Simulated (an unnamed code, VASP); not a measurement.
**ZnN2O6 (Pa-3): VASP beside the unnamed code**

Aim: how closely do two programs agree when they are given the same cell, functional and k mesh? Of the first pair: The structure shown is the start of the unnamed-code relaxation below; VASP solves that cell, so the two are compared at the walk's first step.

Calculated with the unnamed code; plane waves, with VASP 6.6.1 beside it; r2SCAN.

## (1) The structure

Symmetry: Pa-3, No. 205, cubic system. The conventional cell has a = 7.484 Å, b = 7.484 Å, c = 7.484 Å, α = 90.00°, β = 90.00°, γ = 90.00°. Nearest to Zn lie 6 O at 2.11 Å. Nearest to N lie 3 O at 1.26 Å. Nearest to O lie 1 N at 1.26 Å and 1 Zn at 2.11 Å. Farther neighbours and most contacts between anions are not listed.

Structure file:

```xyz
36
Lattice="7.4837 0.0000 0.0000 0.0000 7.4837 0.0000 0.0000 0.0000 7.4837" Properties=species:S:1:pos:R:3 pbc="T T T"
Zn    3.7419    3.7419    3.7419
Zn    3.7419    7.4837    7.4837
Zn    7.4837    3.7419    7.4837
Zn    7.4837    7.4837    3.7419
N     5.0697    1.3278    2.4140
N     5.0697    2.4140    6.1559
N     6.1559    6.1559    6.1559
N     6.1559    5.0697    2.4140
N     1.3278    1.3278    1.3278
N     1.3278    2.4140    5.0697
N     2.4140    5.0697    1.3278
N     2.4140    6.1559    5.0697
O     4.1618    1.5477    6.1091
O     4.1618    2.1942    2.3673
O     5.1164    3.3219    5.2896
O     5.1164    0.4199    1.5477
O     5.2896    5.1164    3.3219
O     5.2896    6.1091    7.0638
O     5.9360    2.3673    7.0638
O     5.9360    1.3746    3.3219
O     6.1091    7.0638    5.2896
O     6.1091    4.1618    1.5477
O     7.0638    5.2896    6.1091
O     7.0638    5.9360    2.3673
O     0.4199    1.5477    5.1164
O     0.4199    2.1942    1.3746
O     1.3746    3.3219    5.9360
O     1.3746    0.4199    2.1942
O     1.5477    5.1164    0.4199
O     1.5477    6.1091    4.1618
O     2.1942    1.3746    0.4199
O     2.1942    2.3673    4.1618
O     2.3673    4.1618    2.1942
O     2.3673    7.0638    5.9360
O     3.3219    5.2896    5.1164
O     3.3219    5.9360    1.3746
```

## (2) the unnamed code: relaxation, r2SCAN

The unnamed code runs on its PAW soft_1 files.

The two programs are compared at the cell with which this relaxation starts, whose forces are those of its first step.

input.yaml reads:

```yaml
crystal:
  lattice:
    - [7.4837139, 0.0, 0.0]
    - [0.0, 7.4837139, 0.0]
    - [0.0, 0.0, 7.4837139]
  atoms:
    - { symbol: Zn, position: [0.5, 0.5, 0.5] }
    - { symbol: Zn, position: [0.5, 0.0, 0.0] }
    - { symbol: Zn, position: [0.0, 0.5, 0.0] }
    - { symbol: Zn, position: [0.0, 0.0, 0.5] }
    - { symbol: "N", position: [0.67742692, 0.17742692, 0.32257308] }
    - { symbol: "N", position: [0.67742692, 0.32257308, 0.82257308] }
    - { symbol: "N", position: [0.82257308, 0.82257308, 0.82257308] }
    - { symbol: "N", position: [0.82257308, 0.67742692, 0.32257308] }
    - { symbol: "N", position: [0.17742692, 0.17742692, 0.17742692] }
    - { symbol: "N", position: [0.17742692, 0.32257308, 0.67742692] }
    - { symbol: "N", position: [0.32257308, 0.67742692, 0.17742692] }
    - { symbol: "N", position: [0.32257308, 0.82257308, 0.67742692] }
    - { symbol: O, position: [0.55611234, 0.20680913, 0.8163238] }
    - { symbol: O, position: [0.55611234, 0.29319087, 0.3163238] }
    - { symbol: O, position: [0.6836762, 0.44388766, 0.70680913] }
    - { symbol: O, position: [0.6836762, 0.05611234, 0.20680913] }
    - { symbol: O, position: [0.70680913, 0.6836762, 0.44388766] }
    - { symbol: O, position: [0.70680913, 0.8163238, 0.94388766] }
    - { symbol: O, position: [0.79319087, 0.3163238, 0.94388766] }
    - { symbol: O, position: [0.79319087, 0.1836762, 0.44388766] }
    - { symbol: O, position: [0.8163238, 0.94388766, 0.70680913] }
    - { symbol: O, position: [0.8163238, 0.55611234, 0.20680913] }
    - { symbol: O, position: [0.94388766, 0.70680913, 0.8163238] }
    - { symbol: O, position: [0.94388766, 0.79319087, 0.3163238] }
    - { symbol: O, position: [0.05611234, 0.20680913, 0.6836762] }
    - { symbol: O, position: [0.05611234, 0.29319087, 0.1836762] }
    - { symbol: O, position: [0.1836762, 0.44388766, 0.79319087] }
    - { symbol: O, position: [0.1836762, 0.05611234, 0.29319087] }
    - { symbol: O, position: [0.20680913, 0.6836762, 0.05611234] }
    - { symbol: O, position: [0.20680913, 0.8163238, 0.55611234] }
    - { symbol: O, position: [0.29319087, 0.1836762, 0.05611234] }
    - { symbol: O, position: [0.29319087, 0.3163238, 0.55611234] }
    - { symbol: O, position: [0.3163238, 0.55611234, 0.29319087] }
    - { symbol: O, position: [0.3163238, 0.94388766, 0.79319087] }
    - { symbol: O, position: [0.44388766, 0.70680913, 0.6836762] }
    - { symbol: O, position: [0.44388766, 0.79319087, 0.1836762] }
basis:
  ecutwfc: 500
  xc_grid: 2
hamiltonian:
  xc: r2scan
  pseudopotentials: { kind: paw, paw: { folder: soft_1 } }
kpoints:
  mp_grid: { grid: [4, 4, 4] }
scf:
  occupations: { method: fermi_dirac, width: 0.01 }
  max_iter: 150
output:
  forces: true
  stress: true
relax:
  f_tol: 0.01
  max_steps: 60
  cell: {}
checkpoint:
  write: "../r2scan.run"
  compress: false
  write_wavefunctions: false
  write_every: 100000
```

Run with:

```
dft run input.yaml --threads 4 --pin off --max-ram 6594MiB --backend cpu --events-out ev --progress --plain --runs-dir out
```

Numbers of over 12 decimals in the logs are rounded to 6 here.

The program printed:

```text
Engine: dft, aarch64-unknown-linux-gnu
Pseudopotentials: kind: paw
Pseudopotential: Zn, paw, valence charge 12, recommended cutoff 500 eV (meta_gga), soft_1/Zn.paw
Pseudopotential: N, paw, valence charge 5, recommended cutoff 500 eV (meta_gga), soft_1/N.paw
Pseudopotential: O, paw, valence charge 6, recommended cutoff 500 eV (meta_gga), soft_1/O.paw
Functional definition: r2SCAN
  parameter k0 = 0.174
  parameter k1 = 0.065
  parameter a1 = 4.9479
  exchange = r2scan_x(k0 = k0, k1 = k1, a1 = a1)
  correlation = r2scan_c
Crystal: 36 atoms, lattice volume = 419.133 Å³
Basis set: ecut = 500 eV, 10779 PW (Γ), exchange–correlation on 120×120×120 points (8 copies of the dense FFT grid, shifted against one another)
Bands: 152, of which v1, the nominal top of the filled ones, is band 116 counted from 1 (115 counted from 0)
Symmetry: 24 space group operations
Space group: Pa-3 (ITA 205), of the structure as read, at distance tolerance 7.5e-5 Å
k-points: 11 of 64
Non-local potential: Zn, projectors of the file, l = 0: 2, l = 1: 2, l = 2: 3, l = 3: 1
Non-local potential: N, projectors of the file, l = 0: 2, l = 1: 2, l = 2: 1
Non-local potential: O, projectors of the file, l = 0: 2, l = 1: 2, l = 2: 1
PAW form: soft (Blöchl's): semilocal exchange-correlation on the pseudo side does not see the compensation charge
PAW frozen core: Zn, regenerated for the run's functional (the file was generated under x = pbe(κ = 0.804, μ = 0.219515), c = pbe(β = 0.066725))
PAW frozen core: N, regenerated for the run's functional (the file was generated under x = pbe(κ = 0.804, μ = 0.219515), c = pbe(β = 0.066725))
PAW frozen core: O, regenerated for the run's functional (the file was generated under x = pbe(κ = 0.804, μ = 0.219515), c = pbe(β = 0.066725))
PAW one-centre angular grid: Zn, 590 points (default); XC on 160 Gauss nodes
PAW one-centre angular grid: N, 302 points (default); XC on 160 Gauss nodes
PAW one-centre angular grid: O, 302 points (default); XC on 160 Gauss nodes
Initial density: superposition of atomic densities (chi_scale 0.1, normalization cell, long waves kept (reshape's long-wave potential 0.12 eV rms))
Initial wavefunctions: pseudopotential atomic-orbital guess
Functional: x = r2scan, c = r2scan; τ floored in thin density (d = 2e-4 eV/Å³)
SCF iter   1: F=—  HF=-30007.445237 eV  |F-HF|=—  |Δ(HF+E_count)|=         —  Δρ=1.54e-1  dr2=7.88e1  dr2_τ=4.06e0  ethr=3.10e-3  ⟨swp⟩=6.0  Hψ=6595  notcnv=0  defer=61
preconditioner: auto → Resta (q_TF=auto, 2.472 Å⁻¹)  ε∞=3.2  [insulator: Δε(μ)=5.370 eV  Ē_g=18.510 eV  σ=0.010 eV  W_gap=1.00  n_scr=92 (ndim 8)  ℏωp=27.6 eV  f_vac=0.123  D(μ)=0.00/eV (n_scr^D=0)  ε∞_Penn≈3.2]
SCF iter   2: F=—  HF=-29986.642102 eV  |F-HF|=—  |Δ(HF+E_count)|=    2.08e1  Δρ=5.29e-2  dr2=5.31e0  dr2_τ=1.98e0  ethr=3.10e-3  ⟨swp⟩=3.9  Hψ=4405  notcnv=0  defer=268
SCF iter   3: F=—  HF=-29985.753899 eV  |F-HF|=—  |Δ(HF+E_count)|=   8.88e-1  Δρ=2.51e-2  dr2=1.60e0  dr2_τ=6.92e-2  ethr=2.29e-3  ⟨swp⟩=2.0  Hψ=2506  notcnv=0  defer=123
automatic band count: iteration 3 solves 137 bands in place of 152: the levels show a gap, and the empty bands left out lie too high to hold charge; the band table lists the bands solved (type scf.n_extra_bands for more)
SCF iter   4: F=—  HF=-29985.775586 eV  |F-HF|=—  |Δ(HF+E_count)|=   2.17e-2  Δρ=8.64e-3  dr2=1.43e-1  dr2_τ=6.42e-3  ethr=6.91e-4  ⟨swp⟩=2.2  Hψ=2729  notcnv=0  defer=102
automatic band count: iteration 4 solves 134 bands in place of 137: the levels show a gap, and the empty bands left out lie too high to hold charge; the band table lists the bands solved (type scf.n_extra_bands for more)
SCF iter   5: F=—  HF=-29985.846536 eV  |F-HF|=—  |Δ(HF+E_count)|=   7.09e-2  Δρ=3.18e-3  dr2=2.33e-2  dr2_τ=1.37e-3  ethr=6.16e-5  ⟨swp⟩=2.2  Hψ=2866  notcnv=0  defer=102
SCF iter   6: F=—  HF=-29985.837972 eV  |F-HF|=—  |Δ(HF+E_count)|=   8.56e-3  Δρ=1.25e-3  dr2=5.54e-3  dr2_τ=6.63e-4  ethr=1.00e-5  ⟨swp⟩=2.2  Hψ=2447  notcnv=0  defer=102
SCF iter   7: F=—  HF=-29985.837370 eV  |F-HF|=—  |Δ(HF+E_count)|=   6.01e-4  Δρ=4.19e-4  dr2=6.61e-4  dr2_τ=1.99e-5  ethr=2.39e-6  ⟨swp⟩=2.0  Hψ=2859  notcnv=0  defer=102
SCF iter   8: F=—  HF=-29985.838545 eV  |F-HF|=—  |Δ(HF+E_count)|=   1.18e-3  Δρ=2.07e-4  dr2=1.24e-4  dr2_τ=1.30e-5  ethr=2.85e-7  ⟨swp⟩=2.0  Hψ=2531  notcnv=0  defer=102
SCF iter   9: F=—  HF=-29985.838582 eV  |F-HF|=—  |Δ(HF+E_count)|=   3.68e-5  Δρ=3.26e-5  dr2=4.20e-6  dr2_τ=1.73e-7  ethr=5.36e-8  ⟨swp⟩=2.0  Hψ=2239  notcnv=0  defer=102
SCF iter  10: F=—  HF=-29985.838296 eV  |F-HF|=—  |Δ(HF+E_count)|=   2.86e-4  Δρ=1.40e-5  dr2=5.83e-7  dr2_τ=6.51e-8  ethr=1.81e-9  ⟨swp⟩=2.0  Hψ=2408  notcnv=0  defer=102
SCF iter  11: F=-29985.838296 eV  HF=-29985.838296 eV  |F-HF|=1.60e-8  |Δ(HF+E_count)|=   2.49e-7  Δρ=1.56e-6  dr2=1.04e-8  dr2_τ=7.51e-10  ethr=4.31e-11  ⟨swp⟩=5.0  Hψ=5424  notcnv=0
[...]
Initial wavefunctions: pseudopotential atomic-orbital guess (no wavefunctions were taken with the density)
iter 1 solved again at ethr=1.29e-7 eV; its pass at ethr=3.10e-3 eV (dr2=2.99e-4 eV) is discarded
[...]
basis re-selected at this cell: Δ(F+E_penalty+E_count) = -7.707e-4 eV, ΔP = +0.001 GPa vs the last step (what re-selecting the basis moved, of the pressure what is left beyond the Pulay correction that the steps carried, after the strain that the cell walked since its last selection, with what the two solves' SCF thresholds leave and, on support functions, any second-order correction that the steps lacked; it is no m [...]
SCF converged after 6 iterations
Free energy (F): -29985.883292 eV
Harris-Foulkes:  -29985.883292 eV  (|F-HF|=2.26e-10)
Internal energy: -29985.883292 eV  (E = F + TS)
E sigma→0 (E₀):  -29985.883292 eV
Fermi energy:    4.117064 eV
--- Per-component energies (eV) ---
  E_band       = -1491.604544
  E_kinetic    = 5662.955099
  E_local      = -22783.261509  (includes V_loc(G=0)·N_el)
  E_nonlocal   = 4863.491150
  E_hartree    = 8417.050977
  E_xc         = -2408.791378
  E_vxc        = -3278.847606  (∫ρ·V_xc dr)
  E_paw        = -12665.483368  (= ΣΔE_a)
  E_vpaw       = -3006.056220  (= ΣTr[D̂ρ^β])
  E_aug_tail   = 0.006373  (compensation charges beyond the density's cutoff)
  E_vtau       = 216.005608  (kinetic-family band-sum trace: ∫τ·v_τ [+ j·A + Jᵃ·Aᵃ] dr)
  E_ewald      = -11070.117062
  E_core_change = -1.733573  (= ΣΔE_core)
  E_smearing   = -0.000000  (= −TS)
  E_closure    = 0.000000  (closes the sum)
  Σ components = -29985.883292   (vs F -29985.883292, Δ=0.00e0)
--- Forces (eV/Å), atoms counted from 1 ---
  atom   1  Zn     0.00000000    -0.00000000     0.00000000
  atom   2  Zn     0.00000000     0.00000000    -0.00000000
  atom   3  Zn     0.00000000    -0.00000000     0.00000000
  atom   4  Zn    -0.00000000    -0.00000000    -0.00000000
  atom   5  N     -0.00663527    -0.00663527     0.00663527
  atom   6  N     -0.00663527     0.00663527     0.00663527
  atom   7  N      0.00663527     0.00663527     0.00663527
  atom   8  N      0.00663527    -0.00663527     0.00663527
  atom   9  N     -0.00663527    -0.00663527    -0.00663527
  atom  10  N     -0.00663527     0.00663527    -0.00663527
  atom  11  N      0.00663527    -0.00663527    -0.00663527
  atom  12  N      0.00663527     0.00663527    -0.00663527
  atom  13  O     -0.00299958    -0.00751769     0.00064022
  atom  14  O     -0.00299958     0.00751769     0.00064022
  atom  15  O     -0.00064022     0.00299958    -0.00751769
  atom  16  O     -0.00064022    -0.00299958    -0.00751769
  atom  17  O     -0.00751769    -0.00064022     0.00299958
  atom  18  O     -0.00751769     0.00064022     0.00299958
  atom  19  O      0.00751769     0.00064022     0.00299958
  atom  20  O      0.00751769    -0.00064022     0.00299958
  atom  21  O      0.00064022     0.00299958    -0.00751769
  atom  22  O      0.00064022    -0.00299958    -0.00751769
  atom  23  O      0.00299958    -0.00751769     0.00064022
  atom  24  O      0.00299958     0.00751769     0.00064022
[...]
atom  29  O     -0.00751769    -0.00064022    -0.00299958
  atom  30  O     -0.00751769     0.00064022    -0.00299958
  atom  31  O      0.00751769    -0.00064022    -0.00299958
  atom  32  O      0.00751769     0.00064022    -0.00299958
  atom  33  O      0.00064022    -0.00299958     0.00751769
  atom  34  O      0.00064022     0.00299958     0.00751769
  atom  35  O      0.00299958    -0.00751769    -0.00064022
  atom  36  O      0.00299958     0.00751769    -0.00064022
  max |Σ_I F_I| component: 2.17e-18 eV/Å
--- Stress (GPa, compression-positive) ---
        0.010347      -0.000000      -0.000000
       -0.000000       0.010347       0.000000
       -0.000000       0.000000       0.010347
  P = ⅓ Tr σ = 0.0103 GPa (0.103 kbar)
--- Relaxed structure (3 steps of the walk, 3 accepted, 1 SCFs on fresh bases) ---
  F+E_penalty+E_count = -29985.88329159 eV   max|allowed force component| = 7.518e-3 eV/Å   (the final SCF, on the basis selected at the relaxed cell)
  cell:  # Å, volume = 419.6380 Å³
    - [7.486720, 0, 0]
    - [0, 7.486720, 0.0]
    - [0.0, 0.0, 7.486720]
  atoms:
    - { symbol: Zn, position: [0.500000, 0.500000, 0.500000] }
    - { symbol: Zn, position: [0.500000, 0, 0] }
    - { symbol: Zn, position: [0, 0.500000, 0] }
    - { symbol: Zn, position: [0, 0, 0.500000] }
    - { symbol: N, position: [0.676601, 0.176601, 0.323399] }
    - { symbol: N, position: [0.676601, 0.323399, 0.823399] }
    - { symbol: N, position: [0.823399, 0.823399, 0.823399] }
    - { symbol: N, position: [0.823399, 0.676601, 0.323399] }
    - { symbol: N, position: [0.176601, 0.176601, 0.176601] }
    - { symbol: N, position: [0.176601, 0.323399, 0.676601] }
    - { symbol: N, position: [0.323399, 0.676601, 0.176601] }
    - { symbol: N, position: [0.323399, 0.823399, 0.676601] }
    - { symbol: O, position: [0.556050, 0.208312, 0.817594] }
    - { symbol: O, position: [0.556050, 0.291688, 0.317594] }
    - { symbol: O, position: [0.682406, 0.443950, 0.708312] }
    - { symbol: O, position: [0.682406, 0.056050, 0.208312] }
    - { symbol: O, position: [0.708312, 0.682406, 0.443950] }
    - { symbol: O, position: [0.708312, 0.817594, 0.943950] }
    - { symbol: O, position: [0.791688, 0.317594, 0.943950] }
    - { symbol: O, position: [0.791688, 0.182406, 0.443950] }
    - { symbol: O, position: [0.817594, 0.943950, 0.708312] }
    - { symbol: O, position: [0.817594, 0.556050, 0.208312] }
    - { symbol: O, position: [0.943950, 0.708312, 0.817594] }
    - { symbol: O, position: [0.943950, 0.791688, 0.317594] }
    - { symbol: O, position: [0.056050, 0.208312, 0.682406] }
    - { symbol: O, position: [0.056050, 0.291688, 0.182406] }
    - { symbol: O, position: [0.182406, 0.443950, 0.791688] }
    - { symbol: O, position: [0.182406, 0.056050, 0.291688] }
    - { symbol: O, position: [0.208312, 0.682406, 0.056050] }
    - { symbol: O, position: [0.208312, 0.817594, 0.556050] }
    - { symbol: O, position: [0.291688, 0.182406, 0.056050] }
    - { symbol: O, position: [0.291688, 0.317594, 0.556050] }
    - { symbol: O, position: [0.317594, 0.556050, 0.291688] }
    - { symbol: O, position: [0.317594, 0.943950, 0.791688] }
    - { symbol: O, position: [0.443950, 0.708312, 0.682406] }
    - { symbol: O, position: [0.443950, 0.791688, 0.182406] }
```

It took 1.9 min on 4 threads of Arm Neoverse V1, shared host; peak memory 2.4 GiB.

[end of part 1 of 2]

[Lines on the potential files, build, host, timing and source positions are cut from VASP's logs without a mark.]

[Logs are printed without paths, hosts, clocks, repeated set-up lines and the standing remarks that a program may print on its own settings, such as how far it seeks lower states.]

[Hosts, paths, dates, database ids (printed as entryN), source tags and the programs' standing remarks are cut or masked in the printed files.]

[VASP runs that did not converge can be left out without a line of their own.]
